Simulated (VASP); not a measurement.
Here is a VASP 6.6.1 calculation.

Contents of INCAR:

```
SYSTEM = CoIr
PREC = Accurate
ENCUT = 520
EDIFF = 1E-7
ISMEAR = -1
SIGMA = 0.05
LREAL = .False.
LASPH = .True.
NELM = 100
ALGO = Normal
ISIF = 2
LWAVE = .False.
LCHARG = .False.
ISPIN = 2
MAGMOM = 0.6 2
LORBIT = 11
LMAXMIX = 4
GGA = PE
NBANDS = 20
```

KPOINTS

```
Automatic mesh
0
Gamma
  11 11 7
  0 0 0
```

POSCAR

```
CoIr
1.0
    2.6746398389      0.0000000000      0.0000000000
   -1.3373199195      2.3163060465      0.0000000000
    0.0000000000      0.0000000000      4.1025210000
Ir Co
1 1
Direct
    0.6666666667      0.3333333333      0.5000000000
    0.0000000000      0.0000000000      0.0000000000
```

Potentials or basis: VASP PAW PBE potentials, release 64 (Ir, Co).

The run is started by

```bash
$ cat potpaw_PBE.64/Ir/POTCAR potpaw_PBE.64/Co/POTCAR > POTCAR
$ mpirun -np 1 vasp_std > vasp.out
```

Q: Estimate the pressure.

A: 5.6 GPa.

Q: What does it give for the site moments?

A: Ir +0.26; Co +1.58 μB.

Q: What does it give for the band gap on the k mesh?

A: None (metal or under the smearing width).

Q: What does it give for the net moment?

A: 1.83 μB per cell.

Stress tensor (GPa, compression positive):
```
 3.27  0.00  0.00
 0.00  3.27  0.00
 0.00  0.00 10.19
```

Spin-orbit coupling is left out, which matters for the levels of Ir.

The PBE single point behind this (2 atoms in its input) needed 32 s of wall time on one MPI rank of Intel Xeon 6975P-C (Granite Rapids). The host was shared with other jobs.
